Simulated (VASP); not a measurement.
## Vibrations of SnAs: a test of the settings

How far do the zone-centre frequencies of SnAs depend on the numerical settings? The starting structure is a measured crystal structure from the Crystallography Open Database.

Main program and level: VASP 6.6.1; Kohn-Sham DFT with plane waves and PAW; LDA.

The database entry behind the starting cell differs from later determinations by our own check (an axis about 0.7 % short against later determinations), so it need not match the best structure at ambient conditions.

### 1. Set-up

It takes space group Fm-3m (No. 225, cubic). The conventional cell has a = 5.681 Å, b = 5.681 Å, c = 5.681 Å, α = 90.00°, β = 90.00°, γ = 90.00°. Nearest to Sn lie 6 As at 2.84 Å. As has 6 Sn at 2.84 Å nearest. Farther neighbours are not listed.

### 2. Reference modes

The cell comes from a relaxation at this level, not shown (45.67 Å³).

Input file INCAR:

```
SYSTEM = SnAs
PREC = Accurate
ENCUT = 450
EDIFF = 1E-08
NELM = 100
ISMEAR = 1
SIGMA = 0.15
LREAL = .FALSE.
ALGO = Normal
GGA = CA
NBANDS = 15
LORBIT = 11
LWAVE = .FALSE.
LCHARG = .FALSE.
KPAR = 2
IBRION = 8
ISIF = 2
```

Input file POSCAR:

```
SnAs
1.0
    0.0000000000      2.8369566188      2.8369566188
    2.8369566188      0.0000000000      2.8369566188
    2.8369566188      2.8369566188      0.0000000000
Sn As
1 1
Direct
    0.0000000000      0.0000000000      0.0000000000
    0.5000000000      0.5000000000      0.5000000000
```

Input file KPOINTS:

```
Automatic mesh
0
Gamma
12 12 12
0 0 0
```

The projector-augmented-wave data sets are Sn_d and As (LDA family, release 64).

Started as:

```console
$ mpirun -np 2 vasp_std
```

The program printed:

```text
[banner, memory and clock lines left out]
running    2 mpi-ranks, on    1 nodes
 distrk:  each k-point on    1 cores,    2 groups
 distr:  one band on    1 cores,    1 groups

 POSCAR found type information on POSCAR SnAs
 POSCAR found :  2 types and       2 ions
 LDA part: xc-table for (Slater(with rela. corr.)+CA(PZ))
 , standard interpolation
 POSCAR, INCAR and KPOINTS ok, starting setup
 FFT: planning ... GRIDC
 FFT: planning ... GRID_SOFT
 FFT: planning ... GRID
 WAVECAR not read
 entering main loop
       N       E                     dE             d eps       ncg     rms          rms(c)
DAV:   1     0.113736261316E+03    0.11374E+03   -0.85632E+03  2181   0.143E+03
DAV:   2    -0.849396143910E+00   -0.11459E+03   -0.11150E+03  2377   0.360E+02
DAV:   3    -0.998388657864E+01   -0.91345E+01   -0.90959E+01  2818   0.880E+01
DAV:   4    -0.101901782803E+02   -0.20629E+00   -0.20623E+00  2443   0.145E+01
DAV:   5    -0.101967551252E+02   -0.65768E-02   -0.65767E-02  3111   0.245E+00    0.295E+00
DAV:   6    -0.100852237588E+02    0.11153E+00   -0.19806E-01  3280   0.451E+00    0.175E+00
DAV:   7    -0.100730575496E+02    0.12166E-01   -0.47501E-02  2876   0.157E+00    0.565E-01
DAV:   8    -0.100713041851E+02    0.17534E-02   -0.42151E-03  2749   0.739E-01    0.703E-02
DAV:   9    -0.100712519633E+02    0.52222E-04   -0.35467E-04  2897   0.220E-01    0.630E-02
DAV:  10    -0.100712523896E+02   -0.42631E-06   -0.26792E-05  2594   0.380E-02    0.337E-02
DAV:  11    -0.100712510079E+02    0.13818E-05   -0.68632E-06  3223   0.240E-02    0.887E-03
DAV:  12    -0.100712510626E+02   -0.54716E-07   -0.12369E-06  2818   0.139E-02    0.310E-03
DAV:  13    -0.100712510553E+02    0.73237E-08   -0.36212E-08  2573   0.190E-03
   1 F= -.10071251E+02 E0= -.10071436E+02  d E =0.555068E-03
 Linear response reoptimize wavefunctions to high precision
DAV:   1    -0.100712510383E+02    0.16954E-07   -0.62776E-08  3023   0.296E-03
DAV:   2    -0.100712510386E+02   -0.34106E-09   -0.37099E-09  2405   0.393E-04
DAV:   3    -0.100712510386E+02    0.45475E-11   -0.23574E-11  1493   0.426E-05
 Linear response DOF=           2
 Linear response progress:
  Degree of freedom:   1/  2
       N       E                     dE             d eps       ncg     rms          rms(c)
RMM:   1    -0.214019319004E+00   -0.21402E+00    0.59308E-01  5929   0.123E+01
RMM:   2    -0.220009257703E+00   -0.59899E-02   -0.11616E-02  8595   0.962E-01    0.547E-02
RMM:   3    -0.220051852951E+00   -0.42595E-04   -0.91652E-04  9179   0.253E-01    0.285E-02
RMM:   4    -0.219949205110E+00    0.10265E-03   -0.59921E-05  9386   0.688E-02    0.921E-03
RMM:   5    -0.219930631905E+00    0.18573E-04   -0.83571E-06  9460   0.223E-02    0.287E-03
RMM:   6    -0.219933012818E+00   -0.23809E-05   -0.14568E-06  9660   0.730E-03    0.124E-03
RMM:   7    -0.219933805253E+00   -0.79244E-06   -0.35408E-07  9726   0.284E-03    0.700E-04
RMM:   8    -0.219932753869E+00    0.10514E-05    0.74858E-07  9395   0.120E-03    0.825E-05
RMM:   9    -0.219932361182E+00    0.39269E-06    0.93073E-07  9966   0.569E-04    0.463E-05
RMM:  10    -0.219932402049E+00   -0.40868E-07    0.91379E-07 10332   0.278E-04    0.517E-05
RMM:  11    -0.219932326971E+00    0.75079E-07    0.53307E-07  9965   0.152E-04    0.394E-05
RMM:  12    -0.219932229376E+00    0.97595E-07    0.25894E-07  9835   0.846E-05    0.381E-05
RMM:  13    -0.219932145183E+00    0.84193E-07    0.11941E-07  9629   0.526E-05    0.327E-05
RMM:  14    -0.219932012502E+00    0.13268E-06    0.68896E-08  9592   0.392E-05    0.211E-05
RMM:  15    -0.219931983884E+00    0.28618E-07    0.24811E-08 10144   0.263E-05    0.186E-05
RMM:  16    -0.219931887264E+00    0.96620E-07    0.13540E-08  9902   0.246E-05    0.984E-06
RMM:  17    -0.219931800075E+00    0.87189E-07    0.25458E-09 10382   0.229E-05    0.151E-06
RMM:  18    -0.219931785840E+00    0.14235E-07   -0.11928E-09  9106   0.181E-05    0.175E-07
RMM:  19    -0.219931785949E+00   -0.10858E-09   -0.38178E-10  6095   0.164E-05    0.752E-08
 first order change of Fermi-energy  -0.33674E-03
 force on displaced ion       1 direction 1 :  -1.528   0.000   0.000
 Linear response progress:
  Degree of freedom:   2/  2
       N       E                     dE             d eps       ncg     rms          rms(c)
RMM:   1    -0.432304968357E-01   -0.43230E-01    0.74330E-02 10232   0.104E+00
RMM:   2    -0.441156332630E-01   -0.88514E-03   -0.16888E-03  8902   0.223E-01    0.635E-02
RMM:   3    -0.442461146839E-01   -0.13048E-03   -0.14486E-04  9067   0.633E-02    0.348E-02
RMM:   4    -0.444565476361E-01   -0.21043E-03   -0.28696E-05  9109   0.324E-02    0.573E-03
RMM:   5    -0.444885332381E-01   -0.31986E-04   -0.17509E-06  9227   0.903E-03    0.229E-03
RMM:   6    -0.444777378031E-01    0.10795E-04   -0.10494E-07  9290   0.227E-03    0.988E-04
RMM:   7    -0.444750703342E-01    0.26675E-05   -0.71226E-09  9392   0.617E-04    0.664E-05
RMM:   8    -0.444749590759E-01    0.11126E-06    0.50665E-08  9681   0.154E-04    0.184E-05
RMM:   9    -0.444749041382E-01    0.54938E-07    0.27015E-07  9869   0.521E-05    0.515E-06
RMM:  10    -0.444749077836E-01   -0.36454E-08   -0.86884E-08 10112   0.162E-05    0.280E-06
 first order change of Fermi-energy   0.69416E-03
 force on displaced ion       2 direction 1 :  -1.553   0.000   0.000
 Linear response finished
```

Elapsed: 5 min, on 2 MPI ranks of AMD EPYC 7R43, shared host; peak memory 0.61 GiB; 9.9 min of CPU time.

The logs omit lines about the potential files and the build; timing stands in the text.

OUTCAR, selected parts (step 2):

```text
ion  position               nearest neighbor table
   1  0.000  0.000  0.000-   2 2.84   2 2.84   2 2.84   2 2.84   2 2.84   2 2.84
   2  0.500  0.500  0.500-   1 2.84   1 2.84   1 2.84   1 2.84   1 2.84   1 2.84

  LATTYP: Found a face centered cubic cell.
 ALAT       =     5.6739132376

 Subroutine GETGRP returns: Found 48 space group operations
 (whereof 48 operations were pure point group operations)

The static configuration has the point symmetry O_h .

 Found     72 irreducible k-points:

   k-points           NKPTS =     72   k-points in BZ     NKDIM =     72   number of bands    NBANDS=     15

   dimension x,y,z NGX =    28 NGY =   28 NGZ =   28
   dimension x,y,z NGXF=    56 NGYF=   56 NGZF=   56

   ENCUT  =  450.0 eV  33.07 Ry    5.75 a.u.   6.94  6.94  6.94*2*pi/ulx,y,z

   NELECT =      19.0000    total number of electrons

 k-points in reciprocal lattice and weights: Automatic mesh
   0.00000000  0.00000000  0.00000000       0.001
   0.08333333  0.00000000  0.00000000       0.005
   0.16666667  0.00000000  0.00000000       0.005
   0.25000000  0.00000000  0.00000000       0.005
   0.33333333  0.00000000  0.00000000       0.005
   0.41666667  0.00000000  0.00000000       0.005
   0.50000000  0.00000000  0.00000000       0.002
   0.08333333  0.08333333  0.00000000       0.003
   0.16666667  0.08333333  0.00000000       0.014
[...]
-0.33333333  0.50000000  0.16666667       0.007
  -0.25000000  0.50000000  0.25000000       0.003

 average (electrostatic) potential at core
       1 -99.6044       2 -50.7280

  Total       -0.0063301     -0.0063301     -0.0063301      0.0000000      0.0000000      0.0000000
  in kB       -0.2220904     -0.2220904     -0.2220904      0.0000000      0.0000000      0.0000000
  external PRESSURE =      -0.2220904 kB  Pullay stress =       0.0000000 kB

  energy-cutoff  :      450.00
  volume of cell :       45.67
      direct lattice vectors                 reciprocal lattice vectors
     0.000000000  2.836956619  2.836956619    -0.176245205  0.176245205  0.176245205
     2.836956619  0.000000000  2.836956619     0.176245205 -0.176245205  0.176245205
     2.836956619  2.836956619  0.000000000     0.176245205  0.176245205 -0.176245205

 POSITION                                       TOTAL-FORCE (eV/Angst)
 -----------------------------------------------------------------------------------
      0.00000      0.00000      0.00000        -0.000000     -0.000000      0.000000
      2.83696      2.83696      2.83696         0.000000      0.000000      0.000000
 -----------------------------------------------------------------------------------
    total drift:                               -0.000000      0.000000      0.000000

 Eigenvectors and eigenvalues of the dynamical matrix
 ----------------------------------------------------

   1 f  =    2.865867 THz    18.006774 2PiTHz   95.595037 cm-1    11.852269 meV
             X         Y         Z           dx          dy          dz
      0.000000  0.000000  0.000000     0.140307    0.602801    0.000000
      2.836957  2.836957  2.836957    -0.178062   -0.765009    0.000000

   2 f  =    2.865867 THz    18.006774 2PiTHz   95.595037 cm-1    11.852269 meV
             X         Y         Z           dx          dy          dz
      0.000000  0.000000  0.000000    -0.602801    0.140307    0.000000
      2.836957  2.836957  2.836957     0.765009   -0.178062    0.000000

   3 f  =    2.865867 THz    18.006774 2PiTHz   95.595037 cm-1    11.852269 meV
             X         Y         Z           dx          dy          dz
      0.000000  0.000000  0.000000     0.000000    0.000000   -0.618914
      2.836957  2.836957  2.836957     0.000000    0.000000    0.785458

   4 f/i=    0.011411 THz     0.071695 2PiTHz    0.380618 cm-1     0.047191 meV
             X         Y         Z           dx          dy          dz
      0.000000  0.000000  0.000000     0.782242   -0.071010    0.000000
      2.836957  2.836957  2.836957     0.616380   -0.055954    0.000000

   5 f/i=    0.011411 THz     0.071695 2PiTHz    0.380618 cm-1     0.047191 meV
             X         Y         Z           dx          dy          dz
      0.000000  0.000000  0.000000     0.000000    0.000000    0.785458
      2.836957  2.836957  2.836957     0.000000    0.000000    0.618914

   6 f/i=    0.011411 THz     0.071695 2PiTHz    0.380618 cm-1     0.047191 meV
             X         Y         Z           dx          dy          dz
      0.000000  0.000000  0.000000    -0.071010   -0.782242    0.000000
      2.836957  2.836957  2.836957    -0.055954   -0.616380    0.000000

 ELASTIC MODULI CONTR FROM IONIC RELAXATION (kBar)
 Direction    XX          YY          ZZ          XY          YZ          ZX
 --------------------------------------------------------------------------------
 XX           0.0000      0.0000      0.0000      0.0000      0.0000      0.0000
 YY           0.0000      0.0000      0.0000      0.0000      0.0000      0.0000
 ZZ           0.0000      0.0000      0.0000      0.0000      0.0000      0.0000
 XY           0.0000      0.0000      0.0000      0.0000      0.0000      0.0000
 YZ           0.0000      0.0000      0.0000      0.0000      0.0000      0.0000
 ZX           0.0000      0.0000      0.0000      0.0000      0.0000      0.0000
 --------------------------------------------------------------------------------
```

This run has no spin polarisation. Its electron count is odd, so without a moment it is a metal by construction. Energies printed during the response cycles are not total energies of the cell.

Reference: the zone-centre mode is T1u 95.6 cm⁻¹.

### 3. Modes with a 6×6×6 mesh

Against step 2 the input has a 6×6×6 mesh.

INCAR is that of step 2.

POSCAR is that of step 2.

Input file KPOINTS:

```
Automatic mesh
0
Gamma
6 6 6
0 0 0
```

Started as:

```console
$ mpirun -np 2 vasp_std
```

The program printed:

```text
[... set-up lines as in an earlier step ...]
 entering main loop
       N       E                     dE             d eps       ncg     rms          rms(c)
DAV:   1     0.108153228813E+03    0.10815E+03   -0.85580E+03   501   0.142E+03
DAV:   2    -0.142664862127E+01   -0.10958E+03   -0.10575E+03   543   0.354E+02
DAV:   3    -0.992692368504E+01   -0.85003E+01   -0.84595E+01   578   0.854E+01
DAV:   4    -0.101323035244E+02   -0.20538E+00   -0.20534E+00   571   0.147E+01
[...]
DAV:  11    -0.100196253992E+02    0.37800E-05   -0.12738E-05   676   0.337E-02    0.115E-02
DAV:  12    -0.100196254009E+02   -0.16789E-08   -0.25975E-06   614   0.181E-02    0.424E-03
DAV:  13    -0.100196254009E+02    0.25466E-10   -0.75692E-08   571   0.213E-03
   1 F= -.10019625E+02 E0= -.10019377E+02  d E =-.745468E-03
 Linear response reoptimize wavefunctions to high precision
DAV:   1    -0.100196253671E+02    0.33827E-07   -0.96648E-08   657   0.373E-03
DAV:   2    -0.100196253676E+02   -0.51432E-09   -0.57562E-09   578   0.485E-04
[...]
RMM:  15    -0.219891533471E+00   -0.47231E-07   -0.10773E-08  1847   0.776E-05    0.299E-06
RMM:  16    -0.219891513197E+00    0.20274E-07   -0.11347E-08  1479   0.716E-05    0.122E-06
RMM:  17    -0.219891505681E+00    0.75162E-08   -0.52574E-09  1255   0.691E-05    0.481E-07
 first order change of Fermi-energy  -0.77809E-03
 force on displaced ion       1 direction 1 :  -1.666   0.000   0.000
 Linear response progress:
  Degree of freedom:   2/  2
       N       E                     dE             d eps       ncg     rms          rms(c)
RMM:   1    -0.429652385010E-01   -0.42965E-01    0.76810E-02  1824   0.104E+00
RMM:   2    -0.440577624176E-01   -0.10925E-02   -0.16325E-03  1624   0.219E-01    0.636E-02
RMM:   3    -0.441821948742E-01   -0.12443E-03   -0.15966E-04  1659   0.649E-02    0.347E-02
RMM:   4    -0.443875315381E-01   -0.20534E-03   -0.25303E-05  1664   0.308E-02    0.527E-03
[...]
RMM:   9    -0.444055689907E-01    0.45694E-07    0.18569E-07  1802   0.561E-05    0.566E-06
RMM:  10    -0.444055769643E-01   -0.79736E-08   -0.10822E-07  1809   0.221E-05    0.256E-06
RMM:  11    -0.444055701227E-01    0.68416E-08   -0.20913E-08  1585   0.164E-05    0.351E-07
 first order change of Fermi-energy   0.12085E-02
 force on displaced ion       2 direction 1 :  -1.689   0.000   0.000
 Linear response finished
```

Elapsed: 53 s, on 2 MPI ranks; peak memory 0.31 GiB.

From OUTCAR (step 3):

```text
  Total       -0.0680378     -0.0680378     -0.0680378      0.0000000      0.0000000      0.0000000
  in kB       -2.3871121     -2.3871121     -2.3871121      0.0000000      0.0000000      0.0000000
  external PRESSURE =      -2.3871121 kB  Pullay stress =       0.0000000 kB

 POSITION                                       TOTAL-FORCE (eV/Angst)
 -----------------------------------------------------------------------------------
      0.00000      0.00000      0.00000         0.000000      0.000000     -0.000000
      2.83696      2.83696      2.83696        -0.000000     -0.000000      0.000000
 -----------------------------------------------------------------------------------
    total drift:                               -0.000000      0.000000      0.000000

[... 1 part as in an earlier step ...]

[... 1 further part left out ...]
```

With a 6×6×6 mesh the mode is T1u 99.7 cm⁻¹, +4.1 cm⁻¹ from the reference.

### 4. Modes with a cutoff of 240 eV

Against step 2 the input has ENCUT = 240.

INCAR: that of step 3 with these lines changed.

```diff
@@ -2,3 +2,3 @@
 PREC = Accurate
-ENCUT = 450
+ENCUT = 240
 EDIFF = 1E-08
```

POSCAR is that of step 3.

Input file KPOINTS:

```
Automatic mesh
0
Gamma
12 12 12
0 0 0
```

Started as:

```console
$ mpirun -np 2 vasp_std
```

The program printed:

```text
[... set-up lines as in an earlier step ...]
 entering main loop
       N       E                     dE             d eps       ncg     rms          rms(c)
DAV:   1     0.834533405283E+02    0.83453E+02   -0.63144E+03  2239   0.930E+02
DAV:   2    -0.498776698131E+01   -0.88441E+02   -0.86362E+02  2510   0.256E+02
DAV:   3    -0.101159338641E+02   -0.51282E+01   -0.51197E+01  2643   0.618E+01
DAV:   4    -0.101911453808E+02   -0.75212E-01   -0.75206E-01  2594   0.808E+00
[...]
DAV:  11    -0.100676488901E+02    0.15387E-05   -0.63556E-06  3103   0.217E-02    0.108E-02
DAV:  12    -0.100676489259E+02   -0.35755E-07   -0.13400E-06  2853   0.130E-02    0.322E-03
DAV:  13    -0.100676489223E+02    0.35934E-08   -0.40446E-08  2475   0.177E-03
   1 F= -.10067649E+02 E0= -.10067834E+02  d E =0.554097E-03
 Linear response reoptimize wavefunctions to high precision
DAV:   1    -0.100676489032E+02    0.19092E-07   -0.62118E-08  2958   0.273E-03
DAV:   2    -0.100676489035E+02   -0.35607E-09   -0.34976E-09  2412   0.326E-04
[...]
RMM:  12    -0.217494426593E+00    0.84332E-07    0.27788E-07  9634   0.437E-05    0.169E-06
RMM:  13    -0.217494411471E+00    0.15122E-07    0.14447E-07  8946   0.280E-05    0.834E-07
RMM:  14    -0.217494408471E+00    0.30004E-08    0.81644E-08  6667   0.206E-05    0.101E-06
 first order change of Fermi-energy  -0.33428E-03
 force on displaced ion       1 direction 1 :  -1.686   0.000   0.000
 Linear response progress:
  Degree of freedom:   2/  2
       N       E                     dE             d eps       ncg     rms          rms(c)
RMM:   1    -0.429153904231E-01   -0.42915E-01    0.75535E-02 10271   0.100E+00
RMM:   2    -0.438974380600E-01   -0.98205E-03   -0.19437E-03  8853   0.231E-01    0.636E-02
RMM:   3    -0.440215128158E-01   -0.12407E-03   -0.15359E-04  8897   0.624E-02    0.349E-02
RMM:   4    -0.442260756638E-01   -0.20456E-03   -0.35129E-05  9115   0.339E-02    0.553E-03
[...]
RMM:   8    -0.442398308254E-01   -0.23250E-06   -0.14590E-08  9326   0.149E-04    0.156E-05
RMM:   9    -0.442397499757E-01    0.80850E-07    0.59092E-09  9645   0.476E-05    0.578E-06
RMM:  10    -0.442397587541E-01   -0.87784E-08   -0.94350E-08  9498   0.148E-05    0.275E-06
 first order change of Fermi-energy   0.69459E-03
 force on displaced ion       2 direction 1 :  -1.572   0.000   0.000
 Linear response finished
```

Wall time 92 s (2 MPI ranks); peak memory 0.32 GiB; 3 min of CPU time.

From OUTCAR (step 4):

```text
  Total       -0.1791315     -0.1791315     -0.1791315      0.0000000     -0.0000000      0.0000000
  in kB       -6.2848451     -6.2848451     -6.2848451      0.0000000     -0.0000000      0.0000000
  external PRESSURE =      -6.2848451 kB  Pullay stress =       0.0000000 kB

 POSITION                                       TOTAL-FORCE (eV/Angst)
 -----------------------------------------------------------------------------------
      0.00000      0.00000      0.00000        -0.000000      0.000000     -0.000000
      2.83696      2.83696      2.83696         0.000000     -0.000000      0.000000
 -----------------------------------------------------------------------------------
    total drift:                                0.000000     -0.000000     -0.000000

[... 1 part as in an earlier step ...]

[... 1 further part left out ...]
```

With a cutoff of 240 eV the mode is T1u 97.8 cm⁻¹, +2.2 cm⁻¹ from the reference.

[end of part 1 of 2]

[Lines on the potential files, build, host, timing and source positions are cut from VASP's logs without a mark.]

[Logs are printed without paths, hosts, clocks, repeated set-up lines and the standing remarks that a program may print on its own settings, such as how far it seeks lower states.]

[Hosts, paths, dates, database ids (printed as entryN), source tags and the programs' standing remarks are cut or masked in the printed files.]
